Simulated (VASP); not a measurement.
Input of a VASP 6.6.1 run:

The input INCAR:

```
  ALGO = Fast
  EDIFF = 1E-6
  ENCUT = 520
  GGA = PE
  ISIF = 2
  ISMEAR = -1
  LASPH = T
  LCHARG = F
  LREAL = F
  LWAVE = F
  NBANDS = 55
  NELM = 80
  PREC = Accurate
  SIGMA = 0.1
```

File KPOINTS:

```
k-points
0
Gamma
  3 3 3
```

File POSCAR:

```
CdMo2O8
1.0
    0.0000000000      5.1809030000      0.0000002300
    5.1809030000      0.0000000000      0.0000002300
    2.5904517500      2.5904517500     -5.6067997700
O Cd Mo
8 1 2
Direct
    0.1557845824      0.2624443673      0.8009291005
    0.1184555406      0.2455198767      0.2499233326
    0.9545167540      0.7647096875      0.8589904389
    0.6109151458      0.5013012426      0.2952608125
    0.5964028392      0.9879417273      0.6989609983
    0.6334705388      0.0053155627      0.2497203760
    0.7974885893      0.4857452504      0.6410395310
    0.1408498442      0.7491816350      0.2049324484
    0.3759345060      0.6252947044     -0.2500734514
   -0.0564943031     -0.0605217863      0.0501999331
    0.8084506233      0.3110983278      0.4497639225
```

Potentials or basis: VASP PAW PBE potentials, release 64 (O, Cd, Mo_sv).

Launch:

```bash
$ cat potpaw_PBE.64/O/POTCAR potpaw_PBE.64/Cd/POTCAR potpaw_PBE.64/Mo_sv/POTCAR > POTCAR
$ mpirun -np 1 vasp_std > vasp.out
```

Question: Estimate the band gap on the k mesh.

Answer: None (metal or under the smearing width).

Question: Estimate the largest force.

Answer: 0.150 eV/Å.

Question: Estimate the pressure.

Answer: 7.5 GPa.

Stress tensor (GPa, compression positive):
```
11.57  0.64  2.20
 0.64  6.36  0.11
 2.20  0.11  4.61
```

Caveat: the k mesh is coarse (spacing up to 0.45 Å⁻¹), so the values aren't converged.

Run time: the PBE single point behind this (11 atoms in its input) needed 1.8 min of wall time on one MPI rank of Intel Xeon Platinum 8488C (Sapphire Rapids). The host was shared with other jobs, which can slow a run.
